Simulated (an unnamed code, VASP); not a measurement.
# CoO: VASP beside the unnamed code

Aim: how closely do two programs agree when they are given the same cell, functional and k mesh? The cell is taken from a series of VASP runs on this material, whose earlier steps may have relaxed, scaled or displaced it; both programs get it as it stands.

Program: the unnamed code. Level of theory: plane waves, with VASP 6.6.1 beside it; zone-centre phonons at PBE, DFT+U and zone-centre phonons at PBEsol with D3(BJ), DFT+U. Results are calculated unless marked as measured.

## (1) The starting structure

Symmetry: Fm-3m, No. 225, cubic system. Conventional cell: a = 4.247 Å, b = 4.247 Å, c = 4.247 Å, α = 90.00°, β = 90.00°, γ = 90.00°. Co has 6 O at 2.12 Å nearest. Nearest to O lie 6 Co at 2.12 Å. Farther neighbours and most contacts between anions are not listed.

As a file:

```cif
data_structure
_symmetry_space_group_name_H-M 'P 1'
_symmetry_Int_Tables_number 1
_cell_length_a 3.0029
_cell_length_b 3.0029
_cell_length_c 3.0029
_cell_angle_alpha 60.000
_cell_angle_beta 60.000
_cell_angle_gamma 60.000
_cell_volume 19.15
loop_
_atom_site_label
_atom_site_type_symbol
_atom_site_fract_x
_atom_site_fract_y
_atom_site_fract_z
_atom_site_occupancy
Co1 Co 0.00000 0.00000 0.00000 1
O2 O 0.50000 0.50000 0.50000 1
```

## (2) VASP: zone-centre phonons, PBE, DFT+U

Second derivatives magnify differences that forces hide, and they need a tight electronic threshold.

Lines of VASP's logs that name or quote its potential files are left out.

INCAR reads:

```
SYSTEM = CoO
PREC = Accurate
ENCUT = 520
EDIFF = 1E-08
NELM = 100
ISMEAR = 1
SIGMA = 0.15
LREAL = .FALSE.
ALGO = Normal
GGA = PE
NBANDS = 14
ISPIN = 2
MAGMOM = 2 0
LDAU = .TRUE.
LDAUTYPE = 2
LDAUL = 2 -1
LDAUU = 3.32 0
LDAUJ = 0 0
LDAUPRINT = 1
LASPH = .TRUE.
LMAXMIX = 4
LORBIT = 11
LWAVE = .FALSE.
LCHARG = .FALSE.
KPAR = 2
IBRION = 6
NFREE = 2
POTIM = 0.015
NSW = 1
ISIF = 2
```

POSCAR reads:

```
CoO
1.0
    0.0000000000      2.1233612643      2.1233612643
    2.1233612643      0.0000000000      2.1233612643
    2.1233612643      2.1233612643      0.0000000000
Co O
1 1
Direct
    0.0000000000      0.0000000000      0.0000000000
    0.5000000000      0.5000000000      0.5000000000
```

KPOINTS reads:

```
Automatic mesh
0
Gamma
14 14 14
0 0 0
```

The projector-augmented-wave data sets are Co and O (PBE family, release 64).

Started as:

```bash
$ mpirun -np 2 vasp_std
```

Numbers of over 12 decimals in the logs are rounded to 6 here.

What it wrote:

```text
[banner, memory and clock lines left out]
running    2 mpi-ranks, on    1 nodes
 distrk:  each k-point on    1 cores,    2 groups
 distr:  one band on    1 cores,    1 groups

 POSCAR found type information on POSCAR CoO
 POSCAR found :  2 types and       2 ions
 LDA part: xc-table for (Slater+PW92), standard interpolation
 POSCAR, INCAR and KPOINTS ok, starting setup
 FFT: planning ... GRIDC
 FFT: planning ... GRID_SOFT
 FFT: planning ... GRID
 WAVECAR not read
 entering main loop
       N       E                     dE             d eps       ncg     rms          rms(c)
DAV:   1     0.812211864846E+02    0.81221E+02   -0.71086E+03  6022   0.124E+03
DAV:   2    -0.769731393530E+01   -0.88919E+02   -0.77303E+02  6580   0.254E+02
DAV:   3    -0.127431948445E+02   -0.50459E+01   -0.49493E+01  6448   0.693E+01
DAV:   4    -0.128003440750E+02   -0.57149E-01   -0.57130E-01  6794   0.712E+00
DAV:   5    -0.128018925772E+02   -0.15485E-02   -0.15485E-02  6664   0.117E+00    0.171E+01
DAV:   6    -0.114735810472E+02    0.13283E+01   -0.17404E+01  7308   0.778E+01    0.180E+01
DAV:   7    -0.112507690704E+02    0.22281E+00   -0.32369E+00  6302   0.442E+01    0.818E+00
DAV:   8    -0.112839906671E+02   -0.33222E-01   -0.25593E-01  6914   0.872E+00    0.479E+00
DAV:   9    -0.112966298429E+02   -0.12639E-01   -0.11879E-01  8494   0.673E+00    0.109E+00
DAV:  10    -0.112906174066E+02    0.60124E-02   -0.33531E-02  7376   0.463E+00    0.197E-01
DAV:  11    -0.112908482419E+02   -0.23084E-03   -0.39311E-03  7120   0.883E-01    0.899E-02
DAV:  12    -0.112908858830E+02   -0.37641E-04   -0.20301E-04  7782   0.237E-01    0.426E-02
DAV:  13    -0.112909207568E+02   -0.34874E-04   -0.59404E-05  8478   0.140E-01    0.199E-02
DAV:  14    -0.112909247145E+02   -0.39577E-05   -0.16865E-05  7892   0.879E-02    0.106E-02
DAV:  15    -0.112909249970E+02   -0.28250E-06   -0.16989E-06  6304   0.179E-02    0.557E-03
DAV:  16    -0.112909248133E+02    0.18369E-06   -0.61137E-07  8168   0.163E-02    0.162E-03
DAV:  17    -0.112909248641E+02   -0.50804E-07   -0.24176E-07  7108   0.553E-03    0.111E-03
DAV:  18    -0.112909248602E+02    0.39724E-08   -0.22010E-08  4364   0.282E-03
   1 F= -.11290925E+02 E0= -.11288876E+02  d E =-.614727E-02  mag=     3.0029
[...]
2 F= -.11290386E+02 E0= -.11288337E+02  d E =-.614833E-02  mag=     3.0029
[...]
3 F= -.11290386E+02 E0= -.11288337E+02  d E =-.614835E-02  mag=     3.0029
[...]
4 F= -.11290385E+02 E0= -.11288335E+02  d E =-.614835E-02  mag=     3.0029
 Finite differences progress:
  Degree of freedom:   2/  2
  Displacement:        1/  2
  Total:               3/  4
 bond charge predicted
       N       E                     dE             d eps       ncg     rms          rms(c)
DAV:   1    -0.112862232062E+02    0.41616E-02   -0.35257E+00 13664   0.148E+01    0.276E-01
DAV:   2    -0.112906408337E+02   -0.44176E-02   -0.48538E-02 14048   0.216E+00    0.151E-01
DAV:   3    -0.112904171291E+02    0.22370E-03   -0.95805E-04 15924   0.336E-01    0.137E-01
DAV:   4    -0.112919423592E+02   -0.15252E-02   -0.76684E-03 16330   0.419E-01    0.389E-01
DAV:   5    -0.112905216343E+02    0.14207E-02   -0.41181E-03 16784   0.294E-01    0.144E-01
DAV:   6    -0.112903668504E+02    0.15478E-03   -0.13439E-03 20450   0.149E-01    0.198E-02
DAV:   7    -0.112903852837E+02   -0.18433E-04   -0.11134E-05 13802   0.496E-02    0.106E-02
DAV:   8    -0.112903851174E+02    0.16626E-06   -0.19928E-06 16476   0.184E-02    0.415E-03
DAV:   9    -0.112903847789E+02    0.33849E-06   -0.98158E-07 14776   0.754E-03    0.937E-04
DAV:  10    -0.112903847827E+02   -0.37612E-08   -0.13172E-08  9884   0.162E-03
   5 F= -.11290385E+02 E0= -.11288335E+02  d E =-.614836E-02  mag=     3.0029
 Finite differences progress:
  Degree of freedom:   2/  2
  Displacement:        2/  2
  Total:               4/  4
```

Parts of OUTCAR (step 2):

```text
ion  position               nearest neighbor table
   1  0.000  0.000  0.000-   2 2.12   2 2.12   2 2.12   2 2.12   2 2.12   2 2.12
   2  0.500  0.500  0.500-   1 2.12   1 2.12   1 2.12   1 2.12   1 2.12   1 2.12

  LATTYP: Found a face centered cubic cell.
 ALAT       =     4.2467225286

 Subroutine GETGRP returns: Found 48 space group operations
 (whereof 48 operations were pure point group operations)

The static configuration has the point symmetry O_h .

 Found    104 irreducible k-points:

   k-points           NKPTS =    104   k-points in BZ     NKDIM =    104   number of bands    NBANDS=     14

   dimension x,y,z NGX =    24 NGY =   24 NGZ =   24
   dimension x,y,z NGXF=    48 NGYF=   48 NGZF=   48

   ENCUT  =  520.0 eV  38.22 Ry    6.18 a.u.   5.58  5.58  5.58*2*pi/ulx,y,z

   NELECT =      15.0000    total number of electrons

 k-points in reciprocal lattice and weights: Automatic mesh
   0.00000000  0.00000000  0.00000000       0.000
   0.07142857  0.00000000  0.00000000       0.003
   0.14285714  0.00000000  0.00000000       0.003
   0.21428571  0.00000000  0.00000000       0.003
   0.28571429  0.00000000  0.00000000       0.003
   0.35714286  0.00000000  0.00000000       0.003
   0.42857143  0.00000000  0.00000000       0.003
   0.50000000  0.00000000  0.00000000       0.001
   0.07142857  0.07142857  0.00000000       0.002
[...]
13      25.3071      0.00000
     14      25.3121      0.00000

 k-point     2 :       0.0714    0.0000    0.0000
  band No.  band energies     occupation
    ...
      5       3.3337      1.00000
      6       3.3351      1.00000
      7       4.8470      1.00000
      8       5.2708      1.00000
      9       5.2733      1.00000
     10       9.5304     -0.00000
     11      23.3677      0.00000
     12      25.2314      0.00000
     13      25.2318      0.00000
     14      26.6036      0.00000

 k-point     3 :       0.1429    0.0000    0.0000
  band No.  band energies     occupation
    ...
      5       3.4085      1.00000
      6       3.4091      1.00000
      7       4.5393      1.00000
      8       5.7111      1.00000
      9       5.7129      1.00000
     10      10.4035     -0.00000
     11      21.6358      0.00000
     12      24.8305      0.00000
     13      24.8310      0.00000
     14      27.2747      0.00000

 k-point     4 :       0.2143    0.0000    0.0000
  band No.  band energies     occupation
    ...
      5       3.5375      1.00000
      6       3.5379      1.00000
      7       4.4701      1.00000
      8       6.2104      1.00000
      9       6.2118      1.00000
     10      11.3930      0.00000
     11      20.0818      0.00000
     12      23.9919      0.00000
     13      23.9928      0.00000
     14      27.4559      0.00000

 k-point     5 :       0.2857    0.0000    0.0000
  band No.  band energies     occupation
    ...
      5       3.6889      1.00000
      6       3.6891      1.00000
      7       4.5577      1.00000
      8       6.6726      1.00000
      9       6.6736      1.00000
     10      12.2676      0.00000
     11      18.8280      0.00000
     12      23.0373      0.00000
     13      23.0384      0.00000
     14      27.5551      0.00000

 k-point     6 :       0.3571    0.0000    0.0000
  band No.  band energies     occupation
    ...
      5       3.8298      1.00000
      6       3.8298      1.00000
      7       4.7018      1.00000
      8       7.0425      1.00006
      9       7.0432      1.00006
     10      12.8613      0.00000
     11      17.9917      0.00000
     12      22.2334      0.00000
     13      22.2347      0.00000
     14      27.7080      0.00000

 spin component 2
 k-point     1 :       0.0000    0.0000    0.0000
  band No.  band energies     occupation
    ...
      3       5.5632      1.00000
      4       5.5656      1.00000
      5       6.3586      1.00000
      6       6.3643      1.00000
      7       6.3644      1.00000
      8       9.2562     -0.00000
      9       9.2595     -0.00000
     10       9.6645     -0.00000
     11      24.8290      0.00000
     12      26.4305      0.00000
    ...

  Total        0.0076443      0.0014499      0.0014499      0.0000000      0.0000000      0.0000000
  in kB        0.6396564      0.1213229      0.1213229      0.0000000      0.0000000      0.0000000
  external PRESSURE =       0.2941007 kB  Pullay stress =       0.0000000 kB

  energy-cutoff  :      520.00
  volume of cell :       19.15
      direct lattice vectors                 reciprocal lattice vectors
     0.000000000  2.123361264  2.123361264    -0.235475709  0.235475709  0.235475709
     2.123361264  0.000000000  2.123361264     0.235475709 -0.235475709  0.235475709
     2.123361264  2.123361264  0.000000000     0.235475709  0.235475709 -0.235475709

 POSITION                                       TOTAL-FORCE (eV/Angst)
 -----------------------------------------------------------------------------------
      0.00000      0.00000      0.00000        -0.065240      0.000000      0.000000
      2.10836      2.12336      2.12336         0.065240      0.000000      0.000000
 -----------------------------------------------------------------------------------
    total drift:                                0.000128      0.000000      0.000000

  FREE ENERGIE OF THE ION-ELECTRON SYSTEM (eV)
  ---------------------------------------------------
  free  energy   TOTEN  =       -11.2903847827 eV

  energy  without entropy=      -11.2842364257  energy(sigma->0) =      -11.28833533

 Eigenvectors and eigenvalues of the dynamical matrix
 ----------------------------------------------------

   1 f  =    9.194097 THz    57.768217 2PiTHz  306.682077 cm-1    38.023714 meV
             X         Y         Z           dx          dy          dz
      0.000000  0.000000  0.000000    -0.109151   -0.449079    0.000000
      2.123361  2.123361  2.123361     0.209444    0.861712    0.000000

   2 f  =    9.194097 THz    57.768217 2PiTHz  306.682077 cm-1    38.023714 meV
             X         Y         Z           dx          dy          dz
      0.000000  0.000000  0.000000     0.000000    0.000000   -0.462153
      2.123361  2.123361  2.123361     0.000000   -0.000000    0.886800

   3 f  =    9.194097 THz    57.768217 2PiTHz  306.682077 cm-1    38.023714 meV
             X         Y         Z           dx          dy          dz
      0.000000  0.000000  0.000000    -0.449079    0.109151   -0.000000
      2.123361  2.123361  2.123361     0.861712   -0.209444   -0.000000

   4 f/i=    0.000692 THz     0.004350 2PiTHz    0.023095 cm-1     0.002863 meV
             X         Y         Z           dx          dy          dz
      0.000000  0.000000  0.000000     0.017428   -0.885722   -0.040087
      2.123361  2.123361  2.123361     0.009083   -0.461592   -0.020891

   5 f/i=    0.000692 THz     0.004350 2PiTHz    0.023095 cm-1     0.002863 meV
             X         Y         Z           dx          dy          dz
      0.000000  0.000000  0.000000     0.886629    0.017415    0.000693
      2.123361  2.123361  2.123361     0.462064    0.009076    0.000361

   6 f/i=    0.000692 THz     0.004350 2PiTHz    0.023095 cm-1     0.002863 meV
             X         Y         Z           dx          dy          dz
      0.000000  0.000000  0.000000    -0.000095    0.040093   -0.885893
      2.123361  2.123361  2.123361    -0.000050    0.020894   -0.461681

 ELASTIC MODULI CONTR FROM IONIC RELAXATION (kBar)
 Direction    XX          YY          ZZ          XY          YZ          ZX
 --------------------------------------------------------------------------------
 XX           0.0000      0.0000      0.0000      0.0000      0.0000      0.0000
 YY           0.0000      0.0000      0.0000      0.0000      0.0000      0.0000
 ZZ           0.0000      0.0000      0.0000      0.0000      0.0000      0.0000
 XY           0.0000      0.0000      0.0000      0.0000      0.0000      0.0000
 YZ           0.0000      0.0000      0.0000      0.0000      0.0000      0.0000
 ZX           0.0000      0.0000      0.0000      0.0000      0.0000      0.0000
 --------------------------------------------------------------------------------

 total charge
# of ion       s       p       d       tot
------------------------------------------
    1        0.300   0.369   7.146   7.814
    2        1.552   3.452   0.000   5.005
--------------------------------------------------
tot          1.852   3.821   7.146  12.819

 magnetization (x)
# of ion       s       p       d       tot
------------------------------------------
    1        0.021   0.018   2.692   2.730
    2        0.024   0.236   0.000   0.260
--------------------------------------------------
tot          0.045   0.254   2.692   2.990

[... 5 further parts left out ...]
```

(Continued in part 2 of 2.)

[Lines on the potential files, build, host, timing and source positions are cut from VASP's logs without a mark.]

[Logs are printed without paths, hosts, clocks, repeated set-up lines and the standing remarks that a program may print on its own settings, such as how far it seeks lower states.]

[Hosts, paths, dates, database ids (printed as entryN), source tags and the programs' standing remarks are cut or masked in the printed files.]
